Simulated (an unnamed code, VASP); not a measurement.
# Cross-check of ZrO2 (Cubic zirconia) between VASP and the unnamed code

Wanted: the spread between two codes on one cell, functional and k mesh. The cell is taken from a series of runs on this material, whose earlier steps may have relaxed, scaled, displaced or heated it; both programs get it as it stands.

Calculated with the unnamed code; plane waves, with VASP 6.6.1 beside it; LDA.

## (1) Set-up

The structure is tetragonal, space group I4/mmm (No. 139). The conventional cell has a = 3.483 Å, b = 3.483 Å, c = 5.070 Å, α = 90.00°, β = 90.00°, γ = 90.00°. Nearest to O lie 4 Zr at 2.15 Å. Zr has 8 O at 2.15 Å nearest. Farther neighbours and most contacts between anions are not listed.

## (2) the unnamed code: zone-centre phonons, LDA, pair 1

The unnamed code runs on its PAW soft_1 files.

Second derivatives magnify differences that forces hide, and they need a tight electronic threshold.

File input.yaml:

```yaml
crystal:
  lattice:
    - [0.0, 2.4629721359, 2.5350054273]
    - [2.4629721359, 0.0, 2.5350054273]
    - [2.4629721359, 2.4629721359, 0.0]
  atoms:
    - { symbol: O, position: [0.25, 0.25, 0.25] }
    - { symbol: O, position: [0.75, 0.75, 0.75] }
    - { symbol: Zr, position: [0.0, 0.0, 0.0] }
kpoints:
  mp_grid: { grid: [8, 8, 8] }
hamiltonian:
  xc: lda
  pseudopotentials: { kind: paw, paw: { folder: soft_1 }, xc_functional: pbe }
scf:
  occupations: { method: fixed }
output:
  eigenvalues: true
phonons:
  method: dfpt
  dielectric: true
  rigid_motions: translations
```

Run with:

```bash
$ dft run input.yaml --threads 4 --pin off --max-ram 10240MiB --backend cpu --events-out ev --progress --plain --runs-dir out
```

Numbers of over 12 decimals in the logs are rounded to 6 here.

What it wrote:

```text
Engine: dft, x86_64-unknown-linux-gnu
Pseudopotentials: kind: paw
Pseudopotential: O, paw, valence charge 6, recommended cutoff 420 eV (normal), soft_1/O.paw
Pseudopotential: Zr, paw, valence charge 12, recommended cutoff 420 eV (normal), soft_1/Zr.paw
Functional definition: SPW92
  exchange = slater_x
  correlation = pw_c
Crystal: 3 atoms, lattice volume = 30.756 Å³
Basis set: ecut = 420 eV, 593 PW (Γ), exchange–correlation on 48×48×48 points (8 copies of the dense FFT grid, shifted against one another)
Bands: 16, of which v1, the nominal top of the filled ones, is band 12 counted from 1 (11 counted from 0)
Symmetry: 16 space group operations
k-points: 260 of 512 (irreducible under 1 space group operation, time reversal used)
Non-local potential: O, projectors of the file, l = 0: 2, l = 1: 2, l = 2: 1
Non-local potential: Zr, projectors of the file, l = 0: 3, l = 1: 2, l = 2: 2, l = 3: 1
PAW form: soft (Blöchl's): semilocal exchange-correlation on the pseudo side does not see the compensation charge
PAW frozen core: O, regenerated for the run's functional, and the local potential with it (the file was generated under x = pbe(κ = 0.804, μ = 0.219515), c = pbe(β = 0.066725))
PAW frozen core: Zr, regenerated for the run's functional, and the local potential with it (the file was generated under x = pbe(κ = 0.804, μ = 0.219515), c = pbe(β = 0.066725))
PAW one-centre angular grid: O, 110 points (default); XC on 64 Gauss nodes
PAW one-centre angular grid: Zr, 590 points (default); XC on 64 Gauss nodes
Initial density: superposition of atomic densities (chi_scale 0.1, normalization cell, long waves kept (reshape's long-wave potential 0.00 eV rms))
Initial wavefunctions: pseudopotential atomic-orbital guess
Functional: x = slater, c = lda
SCF iter   1: F=—  HF=-5193.733382 eV  |F-HF|=—  |Δ(HF+E_count)|=         —  Δρ=5.98e-2  dr2=1.03e0  ethr=3.10e-3  ⟨swp⟩=4.0  Hψ=18460  notcnv=0  defer=517
preconditioner: auto → none  [insulator: Δε(μ)=3.589 eV  Ē_g=17.859 eV  n_scr=14 (ndim 8)  ℏωp=31.4 eV  f_vac=0.000  ε∞_Penn≈4.1]
SCF iter   2: F=—  HF=-5193.558955 eV  |F-HF|=—  |Δ(HF+E_count)|=   1.74e-1  Δρ=3.81e-2  dr2=2.41e-1  ethr=3.10e-3  ⟨swp⟩=2.6  Hψ=8575  notcnv=0  defer=520
SCF iter   3: F=—  HF=-5193.542063 eV  |F-HF|=—  |Δ(HF+E_count)|=   1.69e-2  Δρ=1.72e-2  dr2=1.00e-1  ethr=1.00e-3  ⟨swp⟩=2.0  Hψ=6663  notcnv=0  defer=520
SCF iter   4: F=—  HF=-5193.525598 eV  |F-HF|=—  |Δ(HF+E_count)|=   1.65e-2  Δρ=2.81e-3  dr2=1.12e-3  ethr=4.19e-4  ⟨swp⟩=2.0  Hψ=6363  notcnv=0  defer=520
SCF iter   5: F=—  HF=-5193.526097 eV  |F-HF|=—  |Δ(HF+E_count)|=   4.98e-4  Δρ=3.35e-4  dr2=1.74e-5  ethr=4.68e-6  ⟨swp⟩=2.0  Hψ=7888  notcnv=0  defer=520
SCF iter   6: F=—  HF=-5193.526102 eV  |F-HF|=—  |Δ(HF+E_count)|=   5.10e-6  Δρ=8.80e-5  dr2=2.57e-6  ethr=7.24e-8  ⟨swp⟩=2.3  Hψ=7298  notcnv=0  defer=28
SCF iter   7: F=—  HF=-5193.526101 eV  |F-HF|=—  |Δ(HF+E_count)|=   5.30e-7  Δρ=1.81e-5  dr2=1.08e-7  ethr=1.07e-8  ⟨swp⟩=2.8  Hψ=7437  notcnv=0  defer=11
SCF iter   8: F=—  HF=-5193.526101 eV  |F-HF|=—  |Δ(HF+E_count)|=   2.79e-8  Δρ=1.71e-6  dr2=9.37e-10  ethr=4.50e-10  ⟨swp⟩=2.6  Hψ=7282  notcnv=0  defer=12
SCF iter   9: F=-5193.526101 eV  HF=-5193.526101 eV  |F-HF|=0.00e0  |Δ(HF+E_count)|=  1.86e-10  Δρ=8.59e-8  dr2=1.64e-12  ethr=1.00e-12  ⟨swp⟩=8.9  Hψ=24809  notcnv=0
SCF 1 converged in 9 iterations: F = -5193.526101 eV  dr2 = 1.64e-12
  greatest PAW one-centre occupation: 0.994 electrons in one spin orbital (limit 2), on the Zr atom at site 2 (counted from 0), in its partial waves of l = 0
NSCF: frozen V_eff on 3 k-points
DFPT response loops at Γ: preconditioner auto → none (the input reference at scf.mixing.eps_inf says where Resta's filter doesn't serve); β = 0.50; Broyden in place of MSR1
SCF converged after 9 iterations
Free energy (F): -5193.526101 eV
Harris-Foulkes:  -5193.526101 eV  (|F-HF|=0.00e0)
Internal energy: -5193.526101 eV  (E = F + TS)
E sigma→0 (E₀):  -5193.526101 eV
Fermi energy:    13.023479 eV
--- Per-component energies (eV) ---
  E_band       = -41.191737
  E_kinetic    = 659.433093
  E_local      = -1061.651667  (includes V_loc(G=0)·N_el)
  E_nonlocal   = 184.933761
  E_hartree    = 365.278763
  E_xc         = -298.012702
  E_vxc        = -368.263948  (∫ρ·V_xc dr)
  E_paw        = -3162.378602  (= ΣΔE_a)
  E_vpaw       = -186.202076  (= ΣTr[D̂ρ^β])
  E_aug_tail   = 0.001595  (compensation charges beyond the density's cutoff)
  E_ewald      = -1881.694585
  E_core_change = 0.564243  (= ΣΔE_core)
  E_smearing   = -0.000000  (= −TS)
  E_closure    = 0.000000  (closes the sum)
  Σ components = -5193.526101   (vs F -5193.526101, Δ=0.00e0)
--- Band table (eV; the first three rows and the last of 260) ---
  k-point 0: bands = [... 8 lower, 7.2377, 12.0849, 12.4692, 12.4692, 16.1548, 16.4871, 19.8187, 23.1325]
  k-point 1: bands = [... 8 lower, 7.6992, 11.7706, 12.1027, 12.1423, 16.5202, 16.8029, 20.2746, 22.5363]
  k-point 2: bands = [... 8 lower, 8.8152, 11.1603, 11.4718, 11.5798, 17.0774, 17.2130, 20.1157, 22.3786]
  k-point 259: bands = [... 8 lower, 10.2106, 10.3354, 11.2000, 11.2015, 17.0139, 17.1410, 19.6630, 21.8620]
--- Phonons (Γ-DFPT): 4 representative perturbations + reference, on 260 of 512 k-points (Σ response iterations 12) ---
  k mesh reduced under 1 symmetry operation, with k and −k counted as one. Each operation leaves every solved perturbation unchanged. A smaller set is not considered because the run solves the response to a homogeneous field
  ASR residual: 3.240e-5 → 0.000e0 eV/Å²; symmetrization residual: 1.343e-6 eV/Å²
  ASR residual per site (eV/Å²): 3.24e-5 3.24e-5 1.54e-5
  Γ frequencies (cm⁻¹): 0.00 0.00 0.00 295.17 295.17 296.42 576.09 623.70 623.70
  ε∞ (high-frequency dielectric tensor):
        5.720559     0.000000     0.000000
        0.000000     5.720559     0.000000
        0.000000     0.000000     5.920580
  ε⁰ (static dielectric tensor: ions relaxed, cell fixed):
       30.859330    -0.000000     0.000000
       -0.000000    30.859330     0.000000
        0.000000     0.000000    32.549210
  ε⁰ − ε∞ (ionic part):
       25.138771    -0.000000     0.000000
       -0.000000    25.138771     0.000000
        0.000000     0.000000    26.628630
  softest optical mode at Γ: 295.17 cm⁻¹; the repairs (sum rule, projections) moved no ω² at Γ by more than (0.87 cm⁻¹)²
  Born effective charges Z* (e; rows j = field, columns β = displacement):
    site 0:
        -2.84728    0.00000    0.00000
         0.00000   -2.84728    0.00000
        -0.00000   -0.00000   -2.94287
    site 1:
        -2.84728    0.00000    0.00000
         0.00000   -2.84728    0.00000
         0.00000   -0.00000   -2.94287
    site 2:
         5.69457    0.00000    0.00000
         0.00000    5.69457    0.00000
        -0.00000    0.00000    5.88574
  Z* charge neutrality: 3.902e-6 e pre-enforcement
  k-mesh period / interband length: 28.3 Å / 1.40 Å = 20.18 at k = (0.0000, 0.0000, 0.0000), direct gap 3.686 eV — 14 or more, which is no proof of convergence
  optical modes at Γ without the LO–TO term, one row a degenerate level:
      ω (cm⁻¹)  modes    IR ((D/Å)²/amu)
        295.17      2            63.1644
        296.42      1            33.7383
        576.09      1             0.0000
        623.70      2             0.0000
  optical modes at Γ + LO–TO along q̂ = [1.0000, 0.0000, 0.0000]:
      ω (cm⁻¹)  modes    IR ((D/Å)²/amu)
        295.17      1            31.5822
        296.42      1            33.7383
[...]
optical modes at Γ + LO–TO along q̂ = [0.0000, 1.0000, 0.0000]:
      ω (cm⁻¹)  modes    IR ((D/Å)²/amu)
[...]
296.42      1            33.7383
        576.09      1             0.0000
        623.70      2             0.0000
        685.55      1            31.5822
  optical modes at Γ + LO–TO along q̂ = [0.0000, 0.0000, 1.0000]:
      ω (cm⁻¹)  modes    IR ((D/Å)²/amu)
        295.17      2            63.1644
        576.09      1             0.0000
        623.70      2             0.0000
        695.01      1            33.7383
```

Run time: 80 s. Hardware: 4 threads of Intel Xeon at 2.50GHz (Skylake/Cascade Lake), shared host; peak memory 0.76 GiB.

(Continued in part 2 of 3.)

[Lines on the potential files, build, host, timing and source positions are cut from VASP's logs without a mark.]

[Logs are printed without paths, hosts, clocks, repeated set-up lines and the standing remarks that a program may print on its own settings, such as how far it seeks lower states.]

[Hosts, paths, dates, database ids (printed as entryN), source tags and the programs' standing remarks are cut or masked in the printed files.]

[VASP runs that did not converge can be left out without a line of their own.]
